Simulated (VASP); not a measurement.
# Ca3SbC (Pm-3m) in VASP: further runs

The runs below take Ca3SbC through single point, relaxation of cell and atoms, with PBEsol.

Everything below comes from runs of VASP 6.6.1. Logs are shortened: lines on timing, memory, paths and dates and some standing lists are left out, and cuts for length are marked.

### 1 The cell of the first run

The structure is cubic, space group Pm-3m (No. 221). The conventional cell has a = 5.687 Å, b = 5.687 Å, c = 5.687 Å, α = 90.00°, β = 90.00°, γ = 90.00°. Ca (site symmetry 4/mmm) has 2 Sb at 2.84 Å within 3.7 Å. C (site symmetry m-3m) has 12 Ca at 4.02 Å and 8 Sb at 4.93 Å within 5.3 Å. Sb (site symmetry m-3m) has 6 Ca at 2.84 Å within 3.7 Å.

### 2 Single point, PBEsol

File INCAR:

```
PREC = Accurate
ENCUT = 600
EDIFF = 1E-6
ISMEAR = 0
SIGMA = 0.1
LREAL = F
LASPH = T
NELM = 120
ALGO = Normal
ISIF = 2
LWAVE = F
LCHARG = F
GGA = PS
NBANDS = 28
GGA_COMPAT = F
```

File KPOINTS:

```
Automatic mesh
0
Gamma
  4 4 4
```

File POSCAR:

```
Ca3SbC
1.0
    5.6872039102      0.0000000000      0.0000000000
    0.0000000000      5.6872039102      0.0000000000
    0.0000000000      0.0000000000      5.6872039102
Ca C Sb
3 1 1
Direct
    0.0000000000      0.5000000000      0.5000000000
    0.5000000000      0.0000000000      0.5000000000
    0.5000000000      0.5000000000      0.0000000000
    0.0000000000      0.0000000000      0.0000000000
    0.5000000000      0.5000000000      0.5000000000
```

Potentials or basis: VASP PAW PBE potentials, release 64 (Ca_sv, C, Sb).

Run with:

```bash
$ cat potpaw_PBE.64/Ca_sv/POTCAR potpaw_PBE.64/C/POTCAR potpaw_PBE.64/Sb/POTCAR > POTCAR
$ mpirun -np 1 vasp_std > vasp.out
```

OUTCAR:

```text
PREC = Accurate
   ENCUT = 600
   EDIFF = 1E-6
   ISMEAR = 0
   LREAL = F
   LASPH = T
   NELM = 120
   ISIF = 2
   GGA = PS

 ion  position               nearest neighbor table
   1  0.000  0.500  0.500-   5 2.84   5 2.84
   2  0.500  0.000  0.500-   5 2.84   5 2.84
   3  0.500  0.500  0.000-   5 2.84   5 2.84
   4  0.000  0.000  0.000-
   5  0.500  0.500  0.500-   1 2.84   2 2.84   3 2.84   3 2.84   2 2.84   1 2.84

  LATTYP: Found a simple cubic cell.
 ALAT       =     5.6872039102

  Lattice vectors:

 A1 = (   5.6872039102,   0.0000000000,   0.0000000000)
 A2 = (   0.0000000000,   5.6872039102,   0.0000000000)
 A3 = (   0.0000000000,   0.0000000000,   5.6872039102)

Analysis of symmetry for initial positions (statically):
=====================================================================
 Subroutine PRICEL returns:
 Original cell was already a primitive cell.

 Routine SETGRP: Setting up the symmetry group for a
 simple cubic supercell.

 Subroutine GETGRP returns: Found 48 space group operations
 (whereof 48 operations were pure point group operations)
 out of a pool of 48 trial point group operations.

The static configuration has the point symmetry O_h .

Analysis of symmetry for dynamics (positions and initial velocities):
=====================================================================
 Subroutine PRICEL returns:
 Original cell was already a primitive cell.

 Routine SETGRP: Setting up the symmetry group for a
 simple cubic supercell.

 Subroutine GETGRP returns: Found 48 space group operations
 (whereof 48 operations were pure point group operations)
 out of a pool of 48 trial point group operations.

The dynamic configuration has the point symmetry O_h .

 Subroutine INISYM returns: Found 48 space group operations
 (whereof 48 operations are pure point group operations),
 and found     1 'primitive' translations

----------------------------------------------------------------------------------------

                                     Primitive cell

  volume of cell :     183.9486

  direct lattice vectors                    reciprocal lattice vectors
     5.687203910  0.000000000  0.000000000     0.175833330  0.000000000  0.000000000
     0.000000000  5.687203910  0.000000000     0.000000000  0.175833330  0.000000000
     0.000000000  0.000000000  5.687203910     0.000000000  0.000000000  0.175833330

  length of vectors
     5.687203910  5.687203910  5.687203910     0.175833330  0.175833330  0.175833330

  position of ions in fractional coordinates (direct lattice)
     0.000000000  0.500000000  0.500000000
     0.500000000  0.000000000  0.500000000
     0.500000000  0.500000000  0.000000000
     0.000000000  0.000000000  0.000000000
     0.500000000  0.500000000  0.500000000

  ion indices of the primitive-cell ions
   primitive index   ion index
                 1           1
                 2           2
                 3           3
                 4           4
                 5           5

----------------------------------------------------------------------------------------

 KPOINTS: Automatic mesh

Automatic generation of k-mesh.
 Grid dimensions read from file:
 generate k-points for:    4    4    4

 Generating k-lattice:

  Cartesian coordinates                     Fractional coordinates (reciprocal lattice)
     0.043958332  0.000000000  0.000000000     0.250000000  0.000000000  0.000000000
     0.000000000  0.043958332  0.000000000     0.000000000  0.250000000  0.000000000
     0.000000000  0.000000000  0.043958332     0.000000000  0.000000000  0.250000000

  Length of vectors
     0.043958332  0.043958332  0.043958332

  Shift w.r.t. Gamma in fractional coordinates (k-lattice)
     0.000000000  0.000000000  0.000000000

 Subroutine IBZKPT returns following result:
 ===========================================

 Found     10 irreducible k-points:

 Following reciprocal coordinates:
            Coordinates               Weight
  0.000000  0.000000  0.000000      1.000000
  0.250000  0.000000  0.000000      6.000000
  0.500000  0.000000  0.000000      3.000000
  0.250000  0.250000  0.000000     12.000000
  0.500000  0.250000  0.000000     12.000000
  0.500000  0.500000  0.000000      3.000000
  0.250000  0.250000  0.250000      8.000000
  0.500000  0.250000  0.250000     12.000000
  0.500000  0.500000  0.250000      6.000000
  0.500000  0.500000  0.500000      1.000000
   k-points           NKPTS =     10   k-points in BZ     NKDIM =     10   number of bands    NBANDS=     28
   number of dos      NEDOS =    301   number of ions     NIONS =      5
   total plane-waves  NPLWV = 110592
   dimension x,y,z NGX =    48 NGY =   48 NGZ =   48
   dimension x,y,z NGXF=    96 NGYF=   96 NGZF=   96
   ions per type =               3   1   1
   NGX,Y,Z   is equivalent  to a cutoff of  14.03, 14.03, 14.03 a.u.
   NGXF,Y,Z  is equivalent  to a cutoff of  28.06, 28.06, 28.06 a.u.
 SYSTEM =  unknown system
   PREC   = accura    normal or accurate (medium, high low for compatibility)
   ISTART =      0    job   : 0-new  1-cont  2-samecut
   ICHARG =      2    charge: 1-file 2-atom 10-const
   ISPIN  =      1    spin polarized calculation?
   LNONCOLLINEAR =      F non collinear calculations
   LSORBIT =      F    spin-orbit coupling
   LASPH  =      T    aspherical Exc in radial PAW
   ENCUT  =  600.0 eV  44.10 Ry    6.64 a.u.  11.36 11.36 11.36*2*pi/ulx,y,z
   NELM   =    120;   NELMIN=  2; NELMDL= -5     # of ELM steps
   EDIFF  = 0.1E-05   stopping-criterion for ELM
   LREAL  =      F    real-space projection
   EDIFFG = 0.1E-04   stopping-criterion for IOM
   NSW    =      0    number of steps for IOM
   IBRION =     -1    ionic relax: 0-MD 1-quasi-New 2-CG
   NFREE  =      0    steps in history (QN), initial steepest desc. (CG)
   ISIF   =      2    stress and relaxation
   ISYM   =      2    0-nonsym 1-usesym 2-fastsym
   POTIM  = 0.5000    time-step for ionic-motion
   TEBEG  =    0.0;   TEEND  =   0.0 temperature during run
   PSTRESS=    0.0 pullay stress
   NELECT =      39.0000    total number of electrons
   NUPDOWN=      -1.0000    fix difference up-down
   EMIN   =  10.00;   EMAX   =-10.00  energy-range for DOS
   EFERMI =   0.00;   METHOD = LEGACY
   ISMEAR =     0;   SIGMA  =   0.10  broadening in eV -4-tet -1-fermi 0-gaus
   EFERMI_NEDOS =   21; number of points for ismear=-14 and -15
   IALGO  =     38    algorithm
   IMIX   =      4    mixing-type and parameters
     AMIX     =   0.40;   BMIX     =  1.00
     AMIX_MAG =   1.60;   BMIX_MAG =  1.00
  volume/ion in A,a.u.               =      36.79       248.27
  Fermi-wavevector in a.u.,A,eV,Ry     =   0.976182  1.844717 12.965424  0.952932
  Thomas-Fermi vector in A             =   2.106781
   LORBIT       =      0    0 simple, 1 ext, 2 COOP (PROOUT), +10 PAW based schemes
   GGA     = PS    functional components
   LHFCALC =     F    Hartree Fock is set to
   AEXX    =    0.0000 exact exchange contribution
   IVDW    =     0    specifies the selected vdW correction
   LEPSILON=     F    determine dielectric tensor
   LRPA    =     F    only Hartree local field effects (RPA)
 non-spin polarized calculation
 Gauss-broadening in eV      SIGMA  =   0.10
  energy-cutoff  :      600.00
  volume of cell :      183.95
 maximum number of plane-waves:      6187
 NGX is ok and might be reduce to    48
   NGX = 23   NGY = 23   NGZ = 23

 number of electron      38.9999992 magnetization

 Free energy of the ion-electron system (eV)
  ---------------------------------------------------
  ext. energy  EPLUGINS =         0.00000000
  ---------------------------------------------------
  free energy    TOTEN  =       -15.78294390 eV

  energy without entropy =      -15.74326669  energy(sigma->0) =      -15.76310530

 E-fermi :   1.8504     XC(G=0):  -7.7774

 val. band max:        1.8330164585   @ k =   0.5000   0.2500   0.0000
 cond. band min:       1.8752492867   @ k =   0.2500   0.2500   0.0000
 fundamental gap:      0.0422328283
 Fermi energy:         1.8504089935

 k-point     1 :       0.0000    0.0000    0.0000
  band No.  band energies     occupation
      1     -39.8154      2.00000
      2     -39.8034      2.00000
      3     -39.8034      2.00000
      4     -20.9586      2.00000
      5     -20.9586      2.00000
      6     -20.9586      2.00000
[... 20 lines left out ...]
     27       4.7838      0.00000
     28       4.7839      0.00000

 k-point     2 :       0.2500    0.0000    0.0000
  band No.  band energies     occupation
      1     -39.8140      2.00000
      2     -39.8051      2.00000
      3     -39.8034      2.00000
      4     -20.9520      2.00000
      5     -20.9520      2.00000
      6     -20.9469      2.00000
[... 20 lines left out ...]
     27       4.7805      0.00000
     28       4.9051      0.00000

 k-point     3 :       0.5000    0.0000    0.0000
  band No.  band energies     occupation
      1     -39.8114      2.00000
      2     -39.8078      2.00000
      3     -39.8034      2.00000
      4     -20.9436      2.00000
      5     -20.9436      2.00000
      6     -20.9181      2.00000
[... 20 lines left out ...]
     27       4.5453      0.00000
     28       4.5599      0.00000

 k-point     4 :       0.2500    0.2500    0.0000
  band No.  band energies     occupation
      1     -39.8127      2.00000
      2     -39.8056      2.00000
      3     -39.8044      2.00000
      4     -20.9629      2.00000
      5     -20.9448      2.00000
      6     -20.9278      2.00000
[... 20 lines left out ...]
     27       4.7341      0.00000
     28       4.8069      0.00000

 k-point     5 :       0.5000    0.2500    0.0000
  band No.  band energies     occupation
      1     -39.8104      2.00000
      2     -39.8078      2.00000
      3     -39.8047      2.00000
      4     -20.9640      2.00000
      5     -20.9349      2.00000
      6     -20.9330      2.00000
[... 20 lines left out ...]
     27       4.3213      0.00000
     28       4.5513      0.00000

 k-point     6 :       0.5000    0.5000    0.0000
  band No.  band energies     occupation
      1     -39.8078      2.00000
      2     -39.8078      2.00000
      3     -39.8074      2.00000
      4     -20.9773      2.00000
      5     -20.9413      2.00000
      6     -20.9166      2.00000
[... 20 lines left out ...]
     27       4.4960      0.00000
     28       4.4960      0.00000

 k-point     7 :       0.2500    0.2500    0.2500
  band No.  band energies     occupation
      1     -39.8116      2.00000
      2     -39.8056      2.00000
      3     -39.8056      2.00000
      4     -20.9845      2.00000
      5     -20.9295      2.00000
      6     -20.9295      2.00000
[... 20 lines left out ...]
     27       4.5825      0.00000
     28       4.5825      0.00000

 k-point     8 :       0.5000    0.2500    0.2500
  band No.  band energies     occupation
      1     -39.8096      2.00000
      2     -39.8078      2.00000
      3     -39.8056      2.00000
      4     -20.9955      2.00000
      5     -20.9341      2.00000
      6     -20.9311      2.00000
[... 20 lines left out ...]
     27       4.2654      0.00000
     28       4.2687      0.00000

 k-point     9 :       0.5000    0.5000    0.2500
  band No.  band energies     occupation
      1     -39.8078      2.00000
      2     -39.8078      2.00000
      3     -39.8076      2.00000
      4     -21.0135      2.00000
      5     -20.9413      2.00000
      6     -20.9325      2.00000
[... 20 lines left out ...]
     27       4.3504      0.00000
     28       4.5603      0.00000

 k-point    10 :       0.5000    0.5000    0.5000
  band No.  band energies     occupation
      1     -39.8078      2.00000
      2     -39.8078      2.00000
      3     -39.8078      2.00000
      4     -21.0359      2.00000
      5     -20.9412      2.00000
      6     -20.9412      2.00000
[... 20 lines left out ...]
     27       4.1595      0.00000
     28       4.8602      0.00000

------------------------ aborting loop because EDIFF is reached ----------------------------------------

  FORCE on cell =-STRESS in cart. coord.  units (eV):
  Direction    XX          YY          ZZ          XY          YZ          ZX
  --------------------------------------------------------------------------------------
  -------------------------------------------------------------------------------------
  Total        0.5165481      0.5165481      0.5165481      0.0000000     -0.0000000      0.0000000
  in kB        4.4990930      4.4990930      4.4990930      0.0000000     -0.0000000      0.0000000
  external PRESSURE =       4.4990930 kB  Pullay stress =       0.0000000 kB

 VOLUME and BASIS-vectors are now :
 -----------------------------------------------------------------------------
  energy-cutoff  :      600.00
  volume of cell :      183.95
      direct lattice vectors                 reciprocal lattice vectors
     5.687203910  0.000000000  0.000000000     0.175833330  0.000000000  0.000000000
     0.000000000  5.687203910  0.000000000     0.000000000  0.175833330  0.000000000
     0.000000000  0.000000000  5.687203910     0.000000000  0.000000000  0.175833330

 POSITION                                       TOTAL-FORCE (eV/Angst)
 -----------------------------------------------------------------------------------
      0.00000      2.84360      2.84360         0.000000      0.000000      0.000000
      2.84360      0.00000      2.84360         0.000000      0.000000      0.000000
      2.84360      2.84360      0.00000         0.000000      0.000000      0.000000
      0.00000      0.00000      0.00000         0.000000      0.000000      0.000000
      2.84360      2.84360      2.84360         0.000000      0.000000      0.000000
 -----------------------------------------------------------------------------------
    total drift:                                0.000000      0.000000     -0.000000

  FREE ENERGIE OF THE ION-ELECTRON SYSTEM (eV)
  ---------------------------------------------------
  free  energy   TOTEN  =       -15.7829438991 eV

  energy  without entropy=      -15.7432666949  energy(sigma->0) =      -15.76310530
```

It took 48 s on 1 thread of Intel Xeon (Emerald Rapids), shared host; peak memory 0.35 GiB.

Results:

| Property | Result |
| --- | --- |
| Free energy | -15.7829 eV |
| Pressure | 0.4 GPa |
| Band gap on the k mesh | zero (an odd number of electrons rules out a gap without spin polarisation) |

Levels at points of the mesh, in eV from the Fermi level:
```csv
k point,band 17,band 18,band 19,band 20,band 21,band 22,band 23,band 24
"(0.00, 0.00, 0.00)",-1.81,-0.45,0.46,0.46,0.46,0.85,0.85,0.85
"(0.50, 0.00, 0.00)",-1.93,-1.07,-0.07,-0.07,1.02,1.02,1.70,1.89
"(0.50, 0.50, 0.00)",-2.10,-0.33,-0.33,0.04,1.14,1.49,1.49,1.92
"(0.50, 0.50, 0.50)",-3.37,-0.50,-0.50,-0.50,1.74,1.96,1.96,1.96
```

Caveat: the PAW data sets were made with another functional, which shifts forces and pressure a little; spin-orbit coupling is left out, which moves the levels of the heavy elements.

### 3 Relaxation of cell and atoms, PBEsol

This run uses another cell than the first one, of 23.00 Å³/atom.

File INCAR:

```
SYSTEM = Ca3SbC
ALGO = Normal
EDIFF = 1E-7
EDIFFG = -0.05
ENCUT = 600
GGA = PS
GGA_COMPAT = .False.
IBRION = 2
ISIF = 3
ISMEAR = 0
LASPH = .True.
LCHARG = .False.
LREAL = .False.
LWAVE = .False.
NELM = 120
NELMIN = 4
NSW = 80
PREC = Accurate
SIGMA = 0.1
```

File KPOINTS:

```
k-points
0
Gamma
  4 4 4
  0 0 0
```

POSCAR: that of step 2 with these lines changed.

```diff
@@ -2,5 +2,5 @@
 1.0
-    5.6872039102      0.0000000000      0.0000000000
-    0.0000000000      5.6872039102      0.0000000000
-    0.0000000000      0.0000000000      5.6872039102
+    4.8626129227      0.0000000000      0.0000000000
+    0.0000000000      4.8626129227      0.0000000000
+    0.0000000000      0.0000000000      4.8626129227
 Ca C Sb
```

Potentials or basis: VASP PAW PBE potentials, release 64 (Ca_sv, C, Sb).

Run with:

```bash
$ cat potpaw_PBE.64/Ca_sv/POTCAR potpaw_PBE.64/C/POTCAR potpaw_PBE.64/Sb/POTCAR > POTCAR
$ mpirun -np 1 vasp_std > vasp.out
```

Wall time 2.8 min (1 thread of Intel Xeon 8481C, shared host); peak memory 0.27 GiB.

It converged, with:

```yaml
Free_energy: -15.7658 eV
Relaxed_volume: 37.39 Å³/atom
Relaxed_cell: a = 5.718 Å, b = 5.718 Å, c = 5.718 Å, α = 90.00°, β = 90.00°, γ = 90.00°
Space_group_after_relaxing_to_0.1_Å: Pm-3m (No. 221)
Energy_gained_by_relaxing: 989.6 meV/atom
Ionic_steps: 4
Pressure_after_relaxing: -0.1 GPa
Band_gap_on_the_k_mesh: zero (an odd number of electrons rules out a gap without spin polarisation)
```

Step by step:
```tsv
step	energy change (eV)	largest force (eV/Å)	pressure (GPa)	volume (Å³)
1	0.0000	0.0000	32.44	114.98
2	-4.7200	0.0000	-2.68	211.18
3	-4.9427	0.0000	0.52	183.09
4	-4.9480	0.0000	-0.07	186.97
```

Final structure:
```cif
data_structure
_symmetry_space_group_name_H-M 'P 1'
_symmetry_Int_Tables_number 1
_cell_length_a 5.7182
_cell_length_b 5.7182
_cell_length_c 5.7182
_cell_angle_alpha 90.000
_cell_angle_beta 90.000
_cell_angle_gamma 90.000
_cell_volume 186.97
loop_
_atom_site_label
_atom_site_type_symbol
_atom_site_fract_x
_atom_site_fract_y
_atom_site_fract_z
_atom_site_occupancy
Ca1 Ca 0.00000 0.50000 0.50000 1
Ca2 Ca 0.50000 0.00000 0.50000 1
Ca3 Ca 0.50000 0.50000 0.00000 1
C1 C 0.00000 0.00000 0.00000 1
Sb1 Sb 0.50000 0.50000 0.50000 1
```

Levels at points of the mesh, in eV from the Fermi level:
```
           k point  band 18  band 19  band 20  band 21  band 22  band 23
(0.00, 0.00, 0.00)    -0.48     0.45     0.45     0.45     0.85     0.85
(0.50, 0.00, 0.00)    -1.06    -0.07    -0.07     0.99     1.01     1.86
(0.50, 0.50, 0.00)    -0.33    -0.33     0.04     1.11     1.48     1.48
(0.50, 0.50, 0.50)    -0.50    -0.50    -0.50     1.72     1.93     1.93
```

Caveat: the volume moved by over 15 % at a fixed basis, so the end points are rough; the PAW data sets were made with another functional, which shifts forces and pressure a little; spin-orbit coupling is left out, which moves the levels of the heavy elements.

The gap in the log of VASP goes by the Fermi energy; the results here count the filled bands.